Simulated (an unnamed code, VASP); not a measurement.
# Cu2O (Cuprite) in two plane-wave programs, part 2 of 2

One calculation is typed for both programs; each brings its own data sets and cutoff. How far apart do they land?

VASP 6.6.1 and the unnamed code.

So far. Step 4 (Comparison): The walks stopped with 0.01 GPa left in the unnamed code and 0.02 GPa in VASP; each walk ends within a tolerance, so the volume difference is uncertain by about these residues over the bulk modulus, most in soft cells.

## 5. VASP: band structure, HSE06

Level of this step: HSE06, no spin polarisation; plane waves and PAW (Cu, O) (VASP).

The same path points are solved in both programs, so levels can be compared one by one.

The run reads the wave functions of an earlier VASP run, which isn't shown here.

File INCAR:

```
SYSTEM = Cu2O
PREC = Accurate
ENCUT = 520
EDIFF = 1E-06
NELM = 100
ISMEAR = 0
SIGMA = 0.05
LREAL = .FALSE.
ALGO = Normal
LHFCALC = .TRUE.
AEXX = 0.25
GGA = PE
HFSCREEN = 0.2
LASPH = .TRUE.
NBANDS = 34
PRECFOCK = Fast
LORBIT = 11
LWAVE = .FALSE.
LCHARG = .FALSE.
KPAR = 2
```

File POSCAR:

```
Cu2O
1.0
    4.2600000000      0.0000000000      0.0000000000
    0.0000000000      4.2600000000      0.0000000000
    0.0000000000      0.0000000000      4.2600000000
Cu O
4 2
Direct
    0.2500000000      0.2500000000      0.2500000000
    0.2500000000      0.7500000000      0.7500000000
    0.7500000000      0.7500000000      0.2500000000
    0.7500000000      0.2500000000      0.7500000000
    0.0000000000      0.0000000000      0.0000000000
    0.5000000000      0.5000000000      0.5000000000
```

File KPOINTS:

```
Automatic mesh
0
Gamma
3 3 3
0 0 0
```

File KPOINTS_OPT:

```
Line mode
6
Line-mode
Reciprocal
  0.00000000   0.00000000   0.00000000 GAMMA
  0.00000000   0.50000000   0.00000000 X

  0.00000000   0.50000000   0.00000000 X
  0.50000000   0.50000000   0.00000000 M

  0.50000000   0.50000000   0.00000000 M
  0.00000000   0.00000000   0.00000000 GAMMA

  0.00000000   0.00000000   0.00000000 GAMMA
  0.50000000   0.50000000   0.50000000 R

  0.50000000   0.50000000   0.50000000 R
  0.00000000   0.50000000   0.00000000 X

  0.50000000   0.50000000   0.00000000 M
  0.50000000   0.50000000   0.50000000 R
```

PAW data sets: Cu and O (PBE family, release 64).

Run with:

```console
$ mpirun -np 4 vasp_std
```

Numbers of over 12 decimals in the logs are rounded to 6 here.

The program printed:

```text
[banner, memory and clock lines left out]
running    4 mpi-ranks, on    1 nodes
[...]
LDA part: xc-table for (Slater+PW92), standard interpolation
 found WAVECAR, reading the header
 POSCAR, INCAR and KPOINTS ok, starting setup
[...]
reading WAVECAR
 the WAVECAR file was read successfully
 initial charge from wavefunction
 entering main loop
       N       E                     dE             d eps       ncg     rms          rms(c)
DAV:   1    -0.317439979456E+02   -0.31744E+02   -0.88003E-01   454   0.252E+01    0.199E+00
DAV:   2    -0.316880233226E+02    0.55975E-01   -0.69056E-01   332   0.177E+01    0.366E-01
DAV:   3    -0.316996496295E+02   -0.11626E-01   -0.24995E-02   438   0.199E+00    0.287E-01
DAV:   4    -0.316976316619E+02    0.20180E-02   -0.11929E-02   278   0.247E+00    0.137E-01
[...]
DAV:   9    -0.316974754141E+02    0.38758E-05   -0.25631E-06   180   0.204E-02    0.945E-03
DAV:  10    -0.316974738415E+02    0.15726E-05   -0.10662E-06   156   0.108E-02    0.578E-03
DAV:  11    -0.316974732173E+02    0.62420E-06   -0.40737E-07   148   0.757E-03
   1 F= -.31697473E+02 E0= -.31697473E+02  d E =-.252884E-16
 Start KPOINTS_OPT (optional k-point list driver)
k-point batch [1-4\36]
       N       E                     dE             ncg
DAV:   1     0.240652091384E+04    0.79544E+03      272
DAV:   2     0.204845106944E+03   -0.22017E+04      272
DAV:   3    -0.178989820426E+03   -0.38383E+03      374
DAV:   4    -0.215649635695E+03   -0.36660E+02      402
DAV:   5    -0.216765886380E+03   -0.11163E+01      406
DAV:   6    -0.216780457597E+03   -0.14571E-01      424
DAV:   7    -0.216780721697E+03   -0.26410E-03      416
DAV:   8    -0.216780728822E+03   -0.71251E-05      264
DAV:   9    -0.216780729198E+03   -0.37688E-06      248
[...]
k-point batch [33-36\36]
       N       E                     dE             ncg
DAV:   1     0.230948879584E+04   -0.55278E+04      272
DAV:   2     0.123139830857E+03   -0.21863E+04      276
DAV:   3    -0.193423047050E+03   -0.31656E+03      362
DAV:   4    -0.224197155301E+03   -0.30774E+02      412
DAV:   5    -0.225117381013E+03   -0.92023E+00      366
DAV:   6    -0.225127940285E+03   -0.10559E-01      366
DAV:   7    -0.225128095236E+03   -0.15495E-03      374
DAV:   8    -0.225128098404E+03   -0.31676E-05      270
DAV:   9    -0.225128098530E+03   -0.12622E-06      214
```

From OUTCAR (step 5):

```text
 POSITION                                       TOTAL-FORCE (eV/Angst)
 -----------------------------------------------------------------------------------
      1.06500      1.06500      1.06500        -0.000000     -0.000000      0.000000
      1.06500      3.19500      3.19500        -0.000000      0.000000      0.000000
      3.19500      3.19500      1.06500        -0.000000      0.000000     -0.000000
      3.19500      1.06500      3.19500         0.000000     -0.000000     -0.000000
      0.00000      0.00000      0.00000         0.000000     -0.000000     -0.000000
      2.13000      2.13000      2.13000        -0.000000      0.000000     -0.000000
 -----------------------------------------------------------------------------------
    total drift:                                0.000055      0.000010      0.000027

  FREE ENERGIE OF THE ION-ELECTRON SYSTEM (eV)
  ---------------------------------------------------
  free  energy   TOTEN  =       -31.6974732173 eV

  energy  without entropy=      -31.6974732173  energy(sigma->0) =      -31.69747322

[... 1 part as in an earlier step ...]

[... 2 further parts left out ...]
[key lines of the parts left out:]
E-fermi :   4.0398
```

## 6. The unnamed code: band structure, HSE06

The same cell, functional, mesh and smearing now go to the unnamed code, which takes its cutoff from its data sets.

The cell is taken from a series of VASP runs on this material, whose earlier steps may have relaxed, scaled or displaced it; both programs get it as it stands.

File input.yaml:

```yaml
crystal:
  lattice:
    - [4.26, 0.0, 0.0]
    - [0.0, 4.26, 0.0]
    - [0.0, 0.0, 4.26]
  atoms:
    - { symbol: Cu, position: [0.25, 0.25, 0.25] }
    - { symbol: Cu, position: [0.25, 0.75, 0.75] }
    - { symbol: Cu, position: [0.75, 0.75, 0.25] }
    - { symbol: Cu, position: [0.75, 0.25, 0.75] }
    - { symbol: O, position: [0.0, 0.0, 0.0] }
    - { symbol: O, position: [0.5, 0.5, 0.5] }
hamiltonian:
  xc: { exchange: pbe, correlation: pbe, exx: { coeff: 0.25, omega: 0.2 } }
  pseudopotentials: { kind: paw }
kpoints:
  mp_grid: { grid: [3, 3, 3] }
  band_path:
    path:
      - [0.0, 0.0, 0.0]
      - [0.0, 0.3, 0.0]
      - [0.0, 0.5, 0.0]
      - [0.3, 0.5, 0.0]
      - [0.5, 0.5, 0.0]
      - [0.2, 0.2, 0.0]
      - [0.1, 0.1, 0.1]
      - [0.4, 0.4, 0.4]
      - [0.4, 0.5, 0.4]
      - [0.1, 0.5, 0.1]
      - [0.5, 0.5, 0.1]
      - [0.5, 0.5, 0.5]
    npoints: 1
scf:
  occupations: { method: gaussian, width: 0.05 }
  n_extra_bands: 9
output:
  forces: true
  stress: true
  eigenvalues: true
  write_density: true
  write_potential: true
  elf: true
  volumetric_format: npy
```

Run with:

```console
$ dft run input.yaml --threads 4 --pin off --max-ram 9216MiB --backend cpu --events-out ev --progress --plain --runs-dir out
```

The program printed:

```text
[...]
P = ⅓ Tr σ = 2.0135 GPa (20.135 kbar)
--- Band table (eV) ---
  k-point 0: bands = [... 40 lower, 7.6805, 9.9380, 9.9380, 9.9380, 11.9756, 12.4616, 12.4616, 20.0480, ... 5 higher]
  k-point 1: bands = [... 40 lower, 7.9753, 7.9753, 9.7237, 9.7237, 12.9378, 14.0134, 14.1737, 17.5272, ... 5 higher]
  k-point 2: bands = [... 40 lower, 8.1150, 8.1265, 9.2246, 9.5205, 13.3415, 13.8277, 15.1045, 15.9297, ... 5 higher]
  k-point 3: bands = [... 40 lower, 8.3769, 8.9711, 8.9711, 9.2482, 13.8092, 14.4157, 14.4157, 15.7527, ... 5 higher]
[key lines of the parts left out:]
Free energy (F): -27629.000195 eV
Fermi energy:    10.957469 eV
```

The job ended after 31 s (4 threads of Arm Neoverse V2, shared host; peak memory 0.68 GiB; 1.8 min of CPU time).

## 7. Side by side

What differs besides the data sets and the points named for the pairs above, as far as they apply: exact exchange at q = 0 is treated differently, which shows on coarse meshes; the cutoff is 420 eV in the unnamed code and 520 eV in VASP; VASP takes a coarser grid for exact exchange (PRECFOCK = Fast). Total energies have different zeros and are not compared.

Both answers:

```csv
quantity,unnamed code,VASP,difference
gap over the path points (eV),2.038,2.053,-0.016
```

Levels at points of the path, from each program's valence-band top (eV; 4 filled, then empty):

```csv
k (reciprocal lattice),unnamed code,VASP
0.000 0.000 0.000,-2.26 0.00 0.00 0.00 2.04 2.52 2.52,-2.26 0.00 0.00 0.00 2.05 2.54 2.54
0.000 0.300 0.000,-2.05 -1.81 -0.18 -0.18 2.84 3.81 4.17,-2.04 -1.81 -0.18 -0.18 2.85 3.82 4.18
0.000 0.500 0.000,-1.73 -1.73 -0.32 -0.32 3.85 3.85 5.67,-1.73 -1.73 -0.32 -0.32 3.86 3.86 5.68
0.300 0.500 0.000,-1.79 -1.79 -0.57 -0.57 3.69 3.69 5.47,-1.78 -1.78 -0.57 -0.57 3.70 3.70 5.49
0.500 0.500 0.000,-1.75 -1.75 -0.69 -0.69 3.39 3.39 5.53,-1.75 -1.75 -0.69 -0.69 3.40 3.40 5.54
0.200 0.200 0.000,-2.15 -1.25 -0.52 -0.17 2.73 3.71 4.19,-2.15 -1.25 -0.52 -0.17 2.74 3.72 4.20
0.100 0.100 0.100,-2.32 -0.48 -0.48 -0.07 2.32 3.25 3.25,-2.33 -0.48 -0.48 -0.07 2.33 3.26 3.26
0.400 0.400 0.400,-1.14 -0.85 -0.85 -0.83 3.90 4.12 4.12,-1.14 -0.85 -0.85 -0.83 3.91 4.13 4.13
0.400 0.500 0.400,-0.96 -0.95 -0.86 -0.75 3.81 3.95 4.19,-0.96 -0.95 -0.85 -0.75 3.82 3.96 4.21
0.100 0.500 0.100,-1.82 -1.70 -0.42 -0.38 3.85 3.96 5.34,-1.81 -1.69 -0.41 -0.37 3.87 3.97 5.35
```

Among the levels compared at these points, filled levels agree within 10 meV and empty ones within 16 meV.

## 8. Outcome

```
difference in volume (relaxation of cell and atoms, r2SCAN)    : -0.98 %
difference in gap over the path points (band structure, HSE06) : -0.016 eV
```

In words: The difference in volume is -0.98 % (relaxation of cell and atoms, r2SCAN), within the 1.2 % picked in this series as the mark of a large difference, as far as the stopping tolerances let one tell. How closely two codes agree says nothing of how well the functional describes the real material.

[Lines on the potential files, build, host, timing and source positions are cut from VASP's logs without a mark.]

[Logs are printed without paths, hosts, clocks, repeated set-up lines and the standing remarks that a program may print on its own settings, such as how far it seeks lower states.]

[Hosts, paths, dates, database ids (printed as entryN), source tags and the programs' standing remarks are cut or masked in the printed files.]
